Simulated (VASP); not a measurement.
# SbPd (P6_3/mmc) in VASP: a series of runs

The runs below take SbPd through single point, relaxation of cell and atoms, with PBEsol.

Program: VASP 6.6.1. These are calculated values, not measurements. Logs are shortened: lines on timing, memory, paths and dates and some standing lists are left out, and cuts for length are marked.

### Step 1. The cell of the first run

Symmetry: P6_3/mmc, No. 194, hexagonal system. Conventional cell: a = 4.091 Å, b = 4.091 Å, c = 5.569 Å, α = 90.00°, β = 90.00°, γ = 120.00°. Sb (site symmetry -6m2) has 6 Pd at 2.74 Å and 6 Sb at 3.65 Å within 3.7 Å. Pd (site symmetry -3m) has 6 Sb at 2.74 Å and 2 Pd at 2.78 Å within 3.6 Å.

### Step 2. Single point, PBEsol

The input, INCAR:

```
PREC     = Accurate       # precision mode
ENCUT    = 500            # plane-wave cutoff, eV
EDIFF    = 1E-6           # SCF threshold, eV
ISMEAR   = -1             # smearing method
SIGMA    = 0.08           # smearing width, eV
LREAL    = F              # projectors in reciprocal space
LASPH    = T              # aspherical terms in the spheres
NELM     = 120            # most SCF steps
ALGO     = Normal         # electronic algorithm
ISIF     = 2              # what is computed and relaxed
LWAVE    = F              # write WAVECAR
LCHARG   = F              # write CHGCAR
GGA      = PS             # functional
NBANDS   = 23             # bands
GGA_COMPAT= F
```

The input, KPOINTS:

```
regular mesh
0
Gamma
  8 8 6
```

The input, POSCAR:

```
SbPd
1.0
    4.0907458202      0.0000000000      0.0000000000
   -2.0453729101      3.5426898007      0.0000000000
    0.0000000000      0.0000000000      5.5691477434
Sb Pd
2 2
Direct
    0.3333333333      0.6666666667      0.2500000000
    0.6666666667      0.3333333333      0.7500000000
    0.0000000000      0.0000000000      0.0000000000
    0.0000000000      0.0000000000      0.5000000000
```

Potentials or basis: VASP PAW PBE potentials, release 64 (Sb, Pd).

Command:

```
$ cat potpaw_PBE.64/Sb/POTCAR potpaw_PBE.64/Pd/POTCAR > POTCAR
$ mpirun -np 1 vasp_std > vasp.out
```

OUTCAR:

```text
PREC = Accurate
   ENCUT = 500
   EDIFF = 1E-6
   ISMEAR = -1
   LREAL = F
   LASPH = T
   NELM = 120
   ISIF = 2
   GGA = PS

 ion  position               nearest neighbor table
   1  0.333  0.667  0.250-   3 2.74   4 2.74   3 2.74   4 2.74   3 2.74   4 2.74   2 3.65   2 3.65
                             2 3.65   2 3.65   2 3.65   2 3.65
   2  0.667  0.333  0.750-   3 2.74   4 2.74   3 2.74   4 2.74   3 2.74   4 2.74   1 3.65   1 3.65
                             1 3.65   1 3.65   1 3.65   1 3.65
   3  0.000  0.000  0.000-   1 2.74   2 2.74   1 2.74   2 2.74   2 2.74   1 2.74   4 2.78   4 2.78

   4  0.000  0.000  0.500-   1 2.74   2 2.74   1 2.74   2 2.74   2 2.74   1 2.74   3 2.78   3 2.78

  LATTYP: Found a hexagonal cell.
 ALAT       =     4.0907458202
 C/A-ratio  =     1.3614015605

  Lattice vectors:

 A1 = (   4.0907458202,   0.0000000000,   0.0000000000)
 A2 = (  -2.0453729101,   3.5426898007,   0.0000000000)
 A3 = (   0.0000000000,   0.0000000000,   5.5691477434)

Analysis of symmetry for initial positions (statically):
=====================================================================
 Subroutine PRICEL returns:
 Original cell was already a primitive cell.

 Routine SETGRP: Setting up the symmetry group for a
 hexagonal supercell.

 Subroutine GETGRP returns: Found 24 space group operations
 (whereof 12 operations were pure point group operations)
 out of a pool of 24 trial point group operations.

The static configuration has the point symmetry D_3d.
 The point group associated with its full space group is D_6h.

Analysis of symmetry for dynamics (positions and initial velocities):
=====================================================================
 Subroutine PRICEL returns:
 Original cell was already a primitive cell.

 Routine SETGRP: Setting up the symmetry group for a
 hexagonal supercell.

 Subroutine GETGRP returns: Found 24 space group operations
 (whereof 12 operations were pure point group operations)
 out of a pool of 24 trial point group operations.

The dynamic configuration has the point symmetry D_3d.
 The point group associated with its full space group is D_6h.

 Subroutine INISYM returns: Found 24 space group operations
 (whereof 12 operations are pure point group operations),
 and found     1 'primitive' translations

----------------------------------------------------------------------------------------

                                     Primitive cell

  volume of cell :      80.7094

  direct lattice vectors                    reciprocal lattice vectors
     4.090745820  0.000000000  0.000000000     0.244454201  0.141135699  0.000000000
    -2.045372910  3.542689801  0.000000000     0.000000000  0.282271397  0.000000000
     0.000000000  0.000000000  5.569147743     0.000000000  0.000000000  0.179560688

  length of vectors
     4.090745820  4.090745820  5.569147743     0.282271397  0.282271397  0.179560688

  position of ions in fractional coordinates (direct lattice)
     0.333333333  0.666666667  0.250000000
     0.666666667  0.333333333  0.750000000
     0.000000000  0.000000000  0.000000000
     0.000000000  0.000000000  0.500000000

  ion indices of the primitive-cell ions
   primitive index   ion index
                 1           1
                 2           2
                 3           3
                 4           4

----------------------------------------------------------------------------------------

 KPOINTS: regular mesh

Automatic generation of k-mesh.
 Grid dimensions read from file:
 generate k-points for:    8    8    6

 Generating k-lattice:

  Cartesian coordinates                     Fractional coordinates (reciprocal lattice)
     0.030556775  0.017641962  0.000000000     0.125000000  0.000000000  0.000000000
     0.000000000  0.035283925  0.000000000     0.000000000  0.125000000  0.000000000
     0.000000000  0.000000000  0.029926781     0.000000000  0.000000000  0.166666667

  Length of vectors
     0.035283925  0.035283925  0.029926781

  Shift w.r.t. Gamma in fractional coordinates (k-lattice)
     0.000000000  0.000000000  0.000000000

 Subroutine IBZKPT returns following result:
 ===========================================

 Found     40 irreducible k-points:

 Following reciprocal coordinates:
            Coordinates               Weight
  0.000000  0.000000  0.000000      1.000000
  0.125000  0.000000  0.000000      6.000000
  0.250000  0.000000  0.000000      6.000000
  0.375000  0.000000  0.000000      6.000000
  0.500000  0.000000  0.000000      3.000000
  0.125000  0.125000  0.000000      6.000000
[... 16 lines left out ...]
  0.250000  0.000000  0.333333     12.000000
  0.375000  0.000000  0.333333     12.000000
 [... further k-points ...]
   k-points           NKPTS =     40   k-points in BZ     NKDIM =     40   number of bands    NBANDS=     23
   number of dos      NEDOS =    301   number of ions     NIONS =      4
   total plane-waves  NPLWV =  37800
   dimension x,y,z NGX =    30 NGY =   30 NGZ =   42
   dimension x,y,z NGXF=    60 NGYF=   60 NGZF=   84
   ions per type =               2   2
   NGX,Y,Z   is equivalent  to a cutoff of  12.19, 12.19, 12.54 a.u.
   NGXF,Y,Z  is equivalent  to a cutoff of  24.38, 24.38, 25.08 a.u.
 SYSTEM =  unknown system
   PREC   = accura    normal or accurate (medium, high low for compatibility)
   ISTART =      0    job   : 0-new  1-cont  2-samecut
   ICHARG =      2    charge: 1-file 2-atom 10-const
   ISPIN  =      1    spin polarized calculation?
   LNONCOLLINEAR =      F non collinear calculations
   LSORBIT =      F    spin-orbit coupling
   LASPH  =      T    aspherical Exc in radial PAW
   ENCUT  =  500.0 eV  36.75 Ry    6.06 a.u.   7.46  7.46 10.15*2*pi/ulx,y,z
   NELM   =    120;   NELMIN=  2; NELMDL= -5     # of ELM steps
   EDIFF  = 0.1E-05   stopping-criterion for ELM
   LREAL  =      F    real-space projection
   EDIFFG = 0.1E-04   stopping-criterion for IOM
   NSW    =      0    number of steps for IOM
   IBRION =     -1    ionic relax: 0-MD 1-quasi-New 2-CG
   NFREE  =      0    steps in history (QN), initial steepest desc. (CG)
   ISIF   =      2    stress and relaxation
   ISYM   =      2    0-nonsym 1-usesym 2-fastsym
   POTIM  = 0.5000    time-step for ionic-motion
   TEBEG  =    0.0;   TEEND  =   0.0 temperature during run
   PSTRESS=    0.0 pullay stress
   NELECT =      30.0000    total number of electrons
   NUPDOWN=      -1.0000    fix difference up-down
   EMIN   =  10.00;   EMAX   =-10.00  energy-range for DOS
   EFERMI =   0.00;   METHOD = LEGACY
   ISMEAR =    -1;   SIGMA  =   0.08  broadening in eV -4-tet -1-fermi 0-gaus
   EFERMI_NEDOS =   21; number of points for ismear=-14 and -15
   IALGO  =     38    algorithm
   IMIX   =      4    mixing-type and parameters
     AMIX     =   0.40;   BMIX     =  1.00
     AMIX_MAG =   1.60;   BMIX_MAG =  1.00
  volume/ion in A,a.u.               =      20.18       136.16
  Fermi-wavevector in a.u.,A,eV,Ry     =   1.177083  2.224365 18.851207  1.385525
  Thomas-Fermi vector in A             =   2.313436
   LORBIT       =      0    0 simple, 1 ext, 2 COOP (PROOUT), +10 PAW based schemes
   GGA     = PS    functional components
   LHFCALC =     F    Hartree Fock is set to
   AEXX    =    0.0000 exact exchange contribution
   IVDW    =     0    specifies the selected vdW correction
   LEPSILON=     F    determine dielectric tensor
   LRPA    =     F    only Hartree local field effects (RPA)
 non-spin polarized calculation
  energy-cutoff  :      500.00
  volume of cell :       80.71
 maximum number of plane-waves:      2069
 NGX is ok and might be reduce to    30
   NGX = 15   NGY = 15   NGZ = 21

 number of electron      29.9999998 magnetization

 Free energy of the ion-electron system (eV)
  ---------------------------------------------------
  ext. energy  EPLUGINS =         0.00000000
  ---------------------------------------------------
  free energy    TOTEN  =       -22.92970506 eV

  energy without entropy =      -22.89833762  energy(sigma->0) =      -22.91402134

 E-fermi :   9.3911     XC(G=0): -11.4700

 val. band max:        9.3739762735   @ k =   0.0000   0.0000   0.0000
 cond. band min:       9.4074789157   @ k =   0.2500   0.0000   0.3333
 fundamental gap:      0.0335026422
 Fermi energy:         9.3910605917

 k-point     1 :       0.0000    0.0000    0.0000
  band No.  band energies     occupation
      1      -2.7177      2.00000
      2       0.6844      2.00000
      3       3.2695      2.00000
      4       4.1563      2.00000
      5       4.1563      2.00000
      6       4.6117      2.00000
[... 15 lines left out ...]
     22      15.3293      0.00000
     23      17.9814      0.00000

 k-point     2 :       0.1250    0.0000    0.0000
  band No.  band energies     occupation
      1      -2.5396      2.00000
      2       0.5683      2.00000
      3       3.4822      2.00000
      4       4.2053      2.00000
      5       4.3813      2.00000
      6       4.5878      2.00000
[... 15 lines left out ...]
     22      16.0751      0.00000
     23      16.6290      0.00000

 k-point     3 :       0.2500    0.0000    0.0000
  band No.  band energies     occupation
      1      -2.0294      2.00000
      2       0.3001      2.00000
      3       4.0744      2.00000
      4       4.2891      2.00000
      5       4.3592      2.00000
      6       4.7924      2.00000
[... 15 lines left out ...]
     22      16.0079      0.00000
     23      16.6244      0.00000
[... 495 lines left out ...]
 k-point    23 :       0.2500    0.0000    0.3333
  band No.  band energies     occupation
      1      -1.5811      2.00000
      2      -0.4591      2.00000
      3       3.8903      2.00000
      4       4.4715      2.00000
      5       4.6394      2.00000
      6       5.1124      2.00000
[... 15 lines left out ...]
     22      17.1015      0.00000
     23      17.3120      0.00000

 k-point    24 :       0.3750    0.0000    0.3333
  band No.  band energies     occupation
      1      -0.9564      2.00000
      2      -0.3092      2.00000
      3       3.6046      2.00000
      4       3.9698      2.00000
      5       4.6449      2.00000
      6       5.1085      2.00000
[... 15 lines left out ...]
     22      17.6897      0.00000
     23      18.0450      0.00000

 [... further k-points ...]

------------------------ aborting loop because EDIFF is reached ----------------------------------------

  FORCE on cell =-STRESS in cart. coord.  units (eV):
  Direction    XX          YY          ZZ          XY          YZ          ZX
  --------------------------------------------------------------------------------------
  -------------------------------------------------------------------------------------
  Total       -0.0623292     -0.0623292     -0.0681539      0.0000000      0.0000000      0.0000000
  in kB       -1.2373074     -1.2373074     -1.3529341      0.0000000      0.0000000      0.0000000
  external PRESSURE =      -1.2758497 kB  Pullay stress =       0.0000000 kB

 VOLUME and BASIS-vectors are now :
 -----------------------------------------------------------------------------
  energy-cutoff  :      500.00
  volume of cell :       80.71
      direct lattice vectors                 reciprocal lattice vectors
     4.090745820  0.000000000  0.000000000     0.244454201  0.141135699  0.000000000
    -2.045372910  3.542689801  0.000000000     0.000000000  0.282271397  0.000000000
     0.000000000  0.000000000  5.569147743     0.000000000  0.000000000  0.179560688

 POSITION                                       TOTAL-FORCE (eV/Angst)
 -----------------------------------------------------------------------------------
     -0.00000      2.36179      1.39229         0.000000     -0.000000      0.000000
      2.04537      1.18090      4.17686        -0.000000      0.000000      0.000000
      0.00000      0.00000      0.00000         0.000000      0.000000      0.000000
      0.00000      0.00000      2.78457         0.000000      0.000000      0.000000
 -----------------------------------------------------------------------------------
    total drift:                               -0.000000      0.000000      0.000000

  FREE ENERGIE OF THE ION-ELECTRON SYSTEM (eV)
  ---------------------------------------------------
  free  energy   TOTEN  =       -22.9297050625 eV

  energy  without entropy=      -22.8983376246  energy(sigma->0) =      -22.91402134
```

Wall time 60 s (1 thread of Intel Xeon (Emerald Rapids), shared host); peak memory 0.22 GiB.

Results:

```yaml
Free_energy: -22.9297 eV
Pressure: -0.1 GPa
Band_gap_on_the_k_mesh: zero (bands 15 and 16 overlap by 3.81 eV)
```

Levels at points of the mesh, in eV from the Fermi level:
```
           k point  band 12  band 13  band 14  band 15  band 16  band 17  band 18  band 19
(0.00, 0.00, 0.00)    -2.29    -0.02     0.59     0.59     2.71     3.07     3.18     3.18
(0.50, 0.00, 0.00)    -2.44    -2.32    -2.27    -2.26    -0.69     1.63     4.06     4.39
(0.00, 0.00, 0.50)    -3.27    -0.47    -0.47     2.33     2.33     2.33     2.33     5.37
(0.50, 0.00, 0.50)    -2.99    -2.67    -2.67     0.48     0.48     1.88     1.88     4.57
```

Caveat: the PAW data sets were made with another functional, which shifts forces and pressure a little; spin-orbit coupling is left out, which moves the levels of the heavy elements.

[end of part 1 of 2]

The gap in the log of VASP goes by the Fermi energy; the results here count the filled bands.